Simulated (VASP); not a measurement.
Write the native input for VASP 6.6.1 that does the following.

```
Task                   : single point
Functional             : LDA
Potentials or basis    : VASP PAW LDA potentials, release 64 (Mg, O)
Cutoff                 : 520 eV
k mesh                 : 8 × 8 × 2
Occupations            : gaussian, width 0.05 eV
Spin                   : no spin polarisation
Dipole correction      : no
Further INCAR settings : ALGO = Normal; EDIFF = 1e-06; NBANDS = 36; ISYM = 0
```

The structure of MgO lies in POSCAR:

```
MgO
1.0
   -3.4517839558      0.0000000000      0.0000000000
   -1.7258919779     -2.9893325941      0.0000000000
   -2.8764866298     -2.3250364621     12.4189476803
Mg O
6 6
Direct
    0.6296222222      0.6018388889      0.0833500000
    0.4814740741      0.3425796296      0.4166833333
    0.3333259259      0.0833203704      0.7500166667
   -0.0740814815     -0.3796425926      0.9166833333
    0.2222148148      0.1388759259      0.2500166667
    0.0740666667     -0.1203833333      0.5833500000
    0.2592518519     -0.0463092593      0.9166833333
    0.5555481481      0.4722092593      0.2500166667
    0.4074000000      0.2129500000      0.5833500000
    0.2962888889      0.2685055556      0.0833500000
    0.1481407407      0.0092462963      0.4166833333
   -0.0000074074     -0.2500129630      0.7500166667
```

The cell comes from a database or a generator and needn't be the stable form of this composition.

The cell isn't the ideal one: the crystal above the cut slid by 0.4444 a1 + 0.7778 a2.

The input as run:

INCAR

```
PREC = Accurate ; ENCUT = 520
EDIFF = 1E-6 ; ISMEAR = 0
SIGMA = 0.05 ; LREAL = False
LASPH = True ; NELM = 100
ALGO = Normal ; ISIF = 2
LWAVE = False ; LCHARG = False
NBANDS = 36 ; ISYM = 0
```

KPOINTS

```
regular mesh
0
Gamma
  8 8 2
```

Potentials or basis: VASP PAW LDA potentials, release 64 (Mg, O).

Run with:

```bash
$ cat potpaw_LDA.64/Mg/POTCAR potpaw_LDA.64/O/POTCAR > POTCAR
$ mpirun -np 1 vasp_std > vasp.out
```

It gave:

```yaml
Pressure: -1.3 GPa
Largest_force: 3.853 eV/Å
Band_gap_on_the_k_mesh: 3.02 eV, direct
```

Caveat: forces of over 1 eV/Å show positions far from the minimum, so gaps and moduli don't describe the material at rest.

It took 4.3 min on 1 thread of Intel(R) Xeon(R) 6975P-C (Granite Rapids), on a shared host, peak memory 0.35 GiB.
